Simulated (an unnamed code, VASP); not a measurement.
# FeBiS3 in two plane-wave programs, part 2 of 2

Aim: how closely do two programs agree when they are given the same cell, functional and k mesh? The two relaxations start from unlike cells of this crystal (the structure described is the unnamed code's start), so only their ends are compared.

VASP 6.6.1 and the unnamed code.

So far: The starting structure; the unnamed code: relaxation of cell and atoms, LDA.

The structure was built from a prototype and need not be the compound's stable phase.

**3. VASP: relaxation of cell and atoms, LDA**

Level of this step: LDA, spin-polarised from a ferromagnetic start; plane waves and PAW (Bi_d, Fe, S) (VASP).

Its own start cell and the same functional (in two slightly different forms), mesh and smearing now go to VASP, with its own data sets.

Lines of VASP's logs that name or quote its potential files are left out.

File INCAR:

```
SYSTEM = FeBiS3
PREC = Accurate
ENCUT = 600
EDIFF = 1E-07
NELM = 200
ISMEAR = -1
SIGMA = 0.05
LREAL = .FALSE.
ALGO = Normal
GGA = PW92
NBANDS = 31
ISPIN = 2
MAGMOM = -0.05 1.6 0.13 0.13 0.13
LASPH = .TRUE.
LMAXMIX = 4
LORBIT = 11
LWAVE = .FALSE.
LCHARG = .FALSE.
ISIF = 3
IBRION = 2
NSW = 80
EDIFFG = -0.005
GGA_COMPAT = .FALSE.
NELMIN = 4
KPAR = 2
```

File POSCAR:

```
FeBiS3
1.0
    3.1360949397      1.8106255639      2.5655288231
   -3.1360949397      1.8106255639      2.5655288231
    0.0000000000     -3.6212502886      2.5655288811
Bi Fe S
1 1 3
Direct
    0.0000000000      0.0000000000      0.0000000000
    0.5000000000      0.5000000000      0.5000000000
    0.5000000000      0.5000000000      0.0000000000
    0.5000000000      0.0000000000      0.5000000000
    0.0000000000      0.5000000000      0.5000000000
```

File KPOINTS:

```
Automatic mesh
0
Gamma
5 5 5
0 0 0
```

PAW data sets: Bi_d, Fe and S (LDA family, release 64).

The run is started by

```
> mpirun -np 2 vasp_std
```

Numbers of over 12 decimals in the logs are rounded to 6 here.

Log:

```text
[banner, memory and clock lines left out]
running    2 mpi-ranks, on    1 nodes
 distrk:  each k-point on    1 cores,    2 groups
 distr:  one band on    1 cores,    1 groups

 POSCAR found type information on POSCAR BiFeS
 POSCAR found :  3 types and       5 ions
|                                                                             |
|               ----> ADVICE to this user running VASP <----                  |
|                                                                             |
|     You enforced a specific xc type in the INCAR file but a different       |
|     [... a line on the potential file left out ...]
|     I HOPE YOU KNOW WHAT YOU ARE DOING!                                     |
|                                                                             |

 LDA part: xc-table for (Slater(with rela. corr.)+PW92), standard interpolation
 POSCAR, INCAR and KPOINTS ok, starting setup
 FFT: planning ... GRIDC
 FFT: planning ... GRID_SOFT
 FFT: planning ... GRID
 WAVECAR not read
 entering main loop
       N       E                     dE             d eps       ncg     rms          rms(c)
DAV:   1     0.415778651564E+03    0.41578E+03   -0.20009E+04  2356   0.158E+03
DAV:   2     0.210388389601E+02   -0.39474E+03   -0.37770E+03  2377   0.424E+02
DAV:   3    -0.286133036453E+02   -0.49652E+02   -0.47130E+02  2887   0.147E+02
DAV:   4    -0.313404174917E+02   -0.27271E+01   -0.27062E+01  2805   0.347E+01
DAV:   5    -0.314670920317E+02   -0.12667E+00   -0.12660E+00  3507   0.768E+00    0.224E+01
DAV:   6    -0.451143300714E+02   -0.13647E+02   -0.16655E+02  3208   0.991E+01    0.522E+01
DAV:   7    -0.283191463163E+02    0.16795E+02   -0.26319E+01  3070   0.919E+01    0.112E+01
DAV:   8    -0.286316039222E+02   -0.31246E+00   -0.11465E+01  3730   0.270E+01    0.101E+01
DAV:   9    -0.281359188648E+02    0.49569E+00   -0.21989E+00  3485   0.135E+01    0.168E+00
DAV:  10    -0.281490940561E+02   -0.13175E-01   -0.99958E-02  3684   0.207E+00    0.138E+00
DAV:  11    -0.281448263992E+02    0.42677E-02   -0.15269E-02  3601   0.158E+00    0.494E-01
DAV:  12    -0.281440686576E+02    0.75774E-03   -0.56183E-03  3560   0.669E-01    0.156E-01
DAV:  13    -0.281441386735E+02   -0.70016E-04   -0.43968E-04  3257   0.169E-01    0.125E-01
DAV:  14    -0.281441382727E+02    0.40073E-06   -0.59298E-05  3396   0.487E-02    0.484E-02
DAV:  15    -0.281441383338E+02   -0.61098E-07   -0.65911E-06  3446   0.240E-02    0.219E-02
DAV:  16    -0.281441388412E+02   -0.50743E-06   -0.34960E-06  3348   0.205E-02    0.177E-02
DAV:  17    -0.281441383806E+02    0.46060E-06   -0.63691E-07  2392   0.534E-03    0.108E-02
DAV:  18    -0.281441381244E+02    0.25629E-06   -0.78206E-07  2327   0.540E-03    0.337E-03
DAV:  19    -0.281441381345E+02   -0.10124E-07   -0.16045E-07  1889   0.246E-03
   1 F= -.28144138E+02 E0= -.28123375E+02  d E =-.281441E+02  mag=     2.2226
 curvature:   0.00 expect dE= 0.000E+00 dE for cont linesearch  0.000E+00
 trial: gam= 0.00000 g(F)=  0.243E-58 g(S)=  0.817E-05 ort = 0.000E+00 (trialstep = 0.100E+01)
 search vector abs. value=  0.817E-05
 bond charge predicted
       N       E                     dE             d eps       ncg     rms          rms(c)
DAV:   1    -0.281441833521E+02   -0.45228E-04   -0.11266E-03  3114   0.318E-01    0.572E-02
DAV:   2    -0.281444578361E+02   -0.27448E-03   -0.15854E-03  3402   0.422E-01    0.252E-01
DAV:   3    -0.281441467671E+02    0.31107E-03   -0.10902E-03  3360   0.348E-01    0.154E-02
DAV:   4    -0.281441439014E+02    0.28656E-05   -0.35312E-05  2976   0.436E-02    0.131E-02
DAV:   5    -0.281441429970E+02    0.90445E-06   -0.52083E-06  3255   0.241E-02    0.331E-03
DAV:   6    -0.281441429668E+02    0.30195E-07   -0.31275E-07  2373   0.467E-03
   2 F= -.28144143E+02 E0= -.28123391E+02  d E =-.483230E-05  mag=     2.2225
 trial-energy change:   -0.000005  1 .order   -0.000005   -0.000008   -0.000002
 step:   1.4043(harm=  1.4043)  dis= 0.00000  next Energy=   -28.144144 (dE=-0.574E-05)
 reached required accuracy - stopping structural energy minimisation
```

OUTCAR, selected parts (step 3):

```text
ion  position               nearest neighbor table
   1  0.000  0.000  0.000-   3 3.14   3 3.14   4 3.14   5 3.14   5 3.14   4 3.14   5 3.14   4 3.14
                             5 3.14   4 3.14   3 3.14   3 3.14
   2  0.500  0.500  0.500-   3 2.22   3 2.22   5 2.22   4 2.22   4 2.22   5 2.22
   3  0.500  0.500  0.000-   2 2.22   2 2.22   1 3.14   1 3.14   1 3.14   1 3.14
   4  0.500  0.000  0.500-   2 2.22   2 2.22   1 3.14   1 3.14   1 3.14   1 3.14
   5  0.000  0.500  0.500-   2 2.22   2 2.22   1 3.14   1 3.14   1 3.14   1 3.14

  LATTYP: Found a trigonal (rhomboedric) cell.
 ALAT       =     4.4379490863
 COS(alpha) =     0.0012799920

 Subroutine GETGRP returns: Found 12 space group operations
 (whereof 12 operations were pure point group operations)

The static configuration has the point symmetry D_3d.

 Found     19 irreducible k-points:

   k-points           NKPTS =     19   k-points in BZ     NKDIM =     19   number of bands    NBANDS=     31

   dimension x,y,z NGX =    36 NGY =   36 NGZ =   36
   dimension x,y,z NGXF=    72 NGYF=   72 NGZF=   72

   ENCUT  =  600.0 eV  44.10 Ry    6.64 a.u.   8.86  8.86  8.86*2*pi/ulx,y,z

   NELECT =      41.0000    total number of electrons

 k-points in reciprocal lattice and weights: Automatic mesh
   0.00000000  0.00000000  0.00000000       0.008
   0.20000000  0.00000000  0.00000000       0.048
   0.40000000  0.00000000 -0.00000000       0.048
   0.20000000  0.20000000  0.00000000       0.048
   0.40000000  0.20000000  0.00000000       0.096
  -0.40000000  0.20000000  0.00000000       0.096
  -0.20000000  0.20000000  0.00000000       0.048
   0.40000000  0.40000000  0.00000000       0.048
  -0.40000000  0.40000000  0.00000000       0.048
[...]
0.40000000  0.40000000  0.40000000       0.016
  -0.40000000  0.40000000  0.40000000       0.048

 average (electrostatic) potential at core
       1-104.0138       2 -42.5518       3 -84.6299       4 -84.6299       5 -84.6299

 E-fermi :   7.5073

 spin component 1
 k-point     1 :       0.0000    0.0000    0.0000
  band No.  band energies     occupation
    ...
     19       6.0057      1.00000
     20       6.0057      1.00000
     21       6.2239      1.00000
     22       6.2360      1.00000
     23       6.2360      1.00000
     24      11.1632      0.00000
     25      11.1867      0.00000
     26      11.1867      0.00000
     27      11.9386      0.00000
     28      12.2893      0.00000
    ...

 k-point     2 :       0.2000    0.0000    0.0000
  band No.  band energies     occupation
    ...
     19       6.1380      1.00000
     20       6.1526      1.00000
     21       6.3116      1.00000
     22       6.3126      1.00000
     23       7.0017      0.99996
     24       9.9730      0.00000
     25      10.4835      0.00000
     26      10.5005      0.00000
     27      12.6035      0.00000
     28      13.2074      0.00000
    ...

 k-point     3 :       0.4000    0.0000   -0.0000
  band No.  band energies     occupation
    ...
     19       6.4188      1.00000
     20       6.4206      1.00000
     21       6.5138      1.00000
     22       6.5271      1.00000
     23       6.9301      0.99999
     24       8.7495      0.00000
     25       9.6950      0.00000
     26       9.7149      0.00000
     27      14.2517      0.00000
     28      14.9421      0.00000
    ...

 k-point     4 :       0.2000    0.2000    0.0000
  band No.  band energies     occupation
    ...
     18       5.9891      1.00000
     19       6.0901      1.00000
     20       6.3615      1.00000
     21       6.4350      1.00000
     22       6.6518      1.00000
     23       7.8423      0.00123
     24       8.8713      0.00000
     25       9.7967      0.00000
     26      10.9141      0.00000
     27      13.2725      0.00000
    ...

 k-point     5 :       0.4000    0.2000    0.0000
  band No.  band energies     occupation
    ...
     18       6.0487      1.00000
     19       6.4747      1.00000
     20       6.6487      1.00000
     21       6.7226      1.00000
     22       6.8226      1.00000
     23       7.8873      0.00050
     24       8.9052      0.00000
     25       9.1027      0.00000
     26      10.2997      0.00000
     27      14.6108      0.00000
    ...

 k-point     6 :      -0.4000    0.2000    0.0000
  band No.  band energies     occupation
    ...
     18       6.0455      1.00000
     19       6.4746      1.00000
     20       6.6494      1.00000
     21       6.7221      1.00000
     22       6.8252      1.00000
     23       7.8827      0.00055
     24       8.9075      0.00000
     25       9.1015      0.00000
     26      10.2930      0.00000
     27      14.5962      0.00000
    ...

  Total        0.0196922      0.0196922     -0.0090495      0.0000000     -0.0000000      0.0000000
  in kB        0.3610639      0.3610639     -0.1659267      0.0000000     -0.0000000      0.0000000
  external PRESSURE =       0.1854004 kB  Pullay stress =       0.0000000 kB

  energy-cutoff  :      600.00
  volume of cell :       87.38
      direct lattice vectors                 reciprocal lattice vectors
     3.136079999  1.810616938  2.564808589     0.159434708  0.092049672  0.129964203
    -3.136079999  1.810616938  2.564808589    -0.159434708  0.092049672  0.129964203
    -0.000000000 -3.621233036  2.564808647     0.000000000 -0.184099339  0.129964233

 POSITION                                       TOTAL-FORCE (eV/Angst)
 -----------------------------------------------------------------------------------
     -3.13608      1.81062      2.56481         0.000000      0.000000     -0.000000
     -0.00000      0.00000      3.84721        -0.000000     -0.000000     -0.000000
     -0.00000      1.81062      2.56481         0.000000      0.000000      0.000000
     -1.56804      0.90531      5.12962        -0.000000      0.000000      0.000000
     -1.56804     -0.90531      2.56481         0.000000     -0.000000      0.000000
 -----------------------------------------------------------------------------------
    total drift:                               -0.000000     -0.000000      0.000000

  FREE ENERGIE OF THE ION-ELECTRON SYSTEM (eV)
  ---------------------------------------------------
  free  energy   TOTEN  =       -28.1441429668 eV

  energy  without entropy=      -28.1026399582  energy(sigma->0) =      -28.12339146

 reached required accuracy - stopping structural energy minimisation

 total charge
# of ion       s       p       d       tot
------------------------------------------
    1        1.602   0.985   9.945  12.532
    2        0.442   0.608   6.485   7.534
    3        1.366   2.311   0.000   3.676
    4        1.366   2.311   0.000   3.676
    5        1.366   2.311   0.000   3.676
--------------------------------------------------
tot          6.140   8.525  16.430  31.094

 magnetization (x)
# of ion       s       p       d       tot
------------------------------------------
    1        0.003  -0.061   0.004  -0.053
    2        0.023   0.002   1.615   1.640
    3        0.009   0.126   0.000   0.134
    4        0.009   0.126   0.000   0.134
    5        0.009   0.126   0.000   0.134
--------------------------------------------------
tot          0.053   0.318   1.619   1.989

[... 6 further parts left out ...]
```

CONTCAR:

```
FeBiS3
   1.00000000000000
     3.1360799987402608    1.8106169376527603    2.5648085890899890
    -3.1360799987402608    1.8106169376527603    2.5648085890899890
    -0.0000000000000000   -3.6212330363447198    2.5648086472397003
  Bi              Fe              S
     1     1     3
Direct
     0.0000000000000000    1.0000000000000000    0.0000000000000000
     0.5000000000000000    0.5000000000000000    0.5000000000000000
     0.5000000000000000    0.5000000000000000    0.0000000000000000
     0.5000000000000000    1.0000000000000000    0.5000000000000000
     0.0000000000000000    0.5000000000000000    0.5000000000000000
```

The cell holds one magnetic atom, so no antiferromagnetic order fits into it. The run keeps the 12 symmetry operations of its start, so it cannot find a distortion of lower symmetry.

**4. Side by side**

Known differences besides the potentials themselves: VASP starts from the moments at which the unnamed code ended; the data sets hold 49 valence electrons in the unnamed code (on its default PAW (the set named soft_2) files) and 41 in VASP; the cutoff is 420 eV in the unnamed code and 600 eV in VASP; VASP's log shows a relativistic correction to its local exchange, the unnamed code's none; the unnamed code adds a Pulay correction to the stress that steers its cell, VASP none; site moments are counted in spheres of each program's own size. Total energies have different zeros and are not compared.

The two programs side by side:

| quantity | unnamed code | VASP | difference |
| --- | --- | --- | --- |
| volume (Å³) | 87.28 | 87.38 | -0.11 % |
| edge a after relaxation, in the typed setting (Å) | 4.436 | 4.438 | -0.04 % |
| total moment (μB) | 2.23 | 2.22 | +0.01 |
| moment on Fe2 (μB) | 1.60 | 1.64 | -0.04 |
| moment on S3 (μB) | 0.13 | 0.13 | 0.00 |
| moment on S4 (μB) | 0.13 | 0.13 | 0.00 |
| moment on S5 (μB) | 0.13 | 0.13 | 0.00 |
| moment on Bi1 (μB) | -0.05 | -0.05 | 0.00 |

**5. Outcome**

```json
{"difference in volume (relaxation of cell and atoms, LDA)": "-0.11 %"}
```

**Reading.** The difference in volume is -0.11 % (relaxation of cell and atoms, LDA), within the 1.2 % picked in this series as the mark of a large difference, as far as the stopping tolerances let one tell. The data sets hold unlike numbers of valence electrons (49 in the unnamed code and 41 in VASP), so part of the differences may come from the potentials. Such differences can come from data sets, numerical settings and the points named under the comparisons, not from the functional's error against experiment.

[Lines on the potential files, build, host, timing and source positions are cut from VASP's logs without a mark.]

[Logs are printed without paths, hosts, clocks, repeated set-up lines and the standing remarks that a program may print on its own settings, such as how far it seeks lower states.]

[Hosts, paths, dates, database ids (printed as entryN), source tags and the programs' standing remarks are cut or masked in the printed files.]

[VASP runs that did not converge can be left out without a line of their own.]
